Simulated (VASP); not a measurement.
A run of VASP 6.6.1:

File INCAR:

```
SYSTEM = Li3Ga
  PREC = Accurate
  ENCUT = 520
  EDIFF = 1E-6
  ISMEAR = 0
  SIGMA = 0.1
  LREAL = .False.
  LASPH = .True.
  NELM = 100
  ALGO = Normal
  ISIF = 2
  LWAVE = .False.
  LCHARG = .True.
  GGA = PS
  LELF = .True.
  LVHAR = .True.
  NBANDS = 19
```

File KPOINTS:

```
regular mesh
0
Gamma
  4 4 4
  0 0 0
```

The input POSCAR:

```
Li3Ga
1.0
    4.4863473647      0.0000000000      0.0000000000
    0.0000000000      4.4863473647      0.0000000000
    0.0000000000      0.0000000000      4.4863473647
Li Ga
3 1
Direct
    0.5000000000      0.0000000000      0.5000000000
    0.0000000000      0.5000000000      0.5000000000
    0.5000000000      0.5000000000      0.0000000000
    0.0000000000      0.0000000000      0.0000000000
```

Potentials or basis: VASP PAW PBE potentials, release 64 (Li_sv, Ga_d).

The run is started by

```sh
$ cat potpaw_PBE.64/Li_sv/POTCAR potpaw_PBE.64/Ga_d/POTCAR > POTCAR
$ mpirun -np 1 vasp_std > vasp.out
```

Hardware: 1 thread of Intel(R) Xeon(R) 6975P-C (Granite Rapids) (shared host).

Estimate the wall time of this run.

It took 9.9 s on 1 thread of Intel(R) Xeon(R) 6975P-C (Granite Rapids) (shared host), peak memory 0.19 GiB. Counts: scf iterations 11, k points 10.
